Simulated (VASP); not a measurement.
```xyz
1
Lattice="-2.7671 2.7671 2.7671 2.7671 -2.7671 2.7671 2.7671 2.7671 -2.7671" Properties=species:S:1:pos:R:3 pbc="T T T"
Rb     0.0000     0.0000     0.0000
```

Method: optB86b-vdW, VASP's PBE PAW potentials (set 64) (plane waves; VASP). Run with 520 eV cut-off, 9×9×9 Γ-centred mesh, first-order Methfessel-Paxton smearing of 0.10 eV, potentials Rb_sv.

Give the energy at these volumes per atom, relative to the lowest: 79.97, 82.52, 85.07, 87.62, 90.17 Å³.

2.8, 0.6, 0.0, 0.9, 3.0 meV/atom. A third-order Birch-Murnaghan fit gives B0 = 3.1 GPa and B0′ = 3.7.

Measured: a 5.576 Å at 0 K (computed: 5.534 Å), as given by Gábor I. Csonka et al., Physical Review B (2009), arXiv:0903.4037 [low-temperature or extrapolated to 0 K; zero-point anharmonic expansion removed].

The compound is Rb in the bcc structure. It was relaxed first, which changed the volume by -6 %.
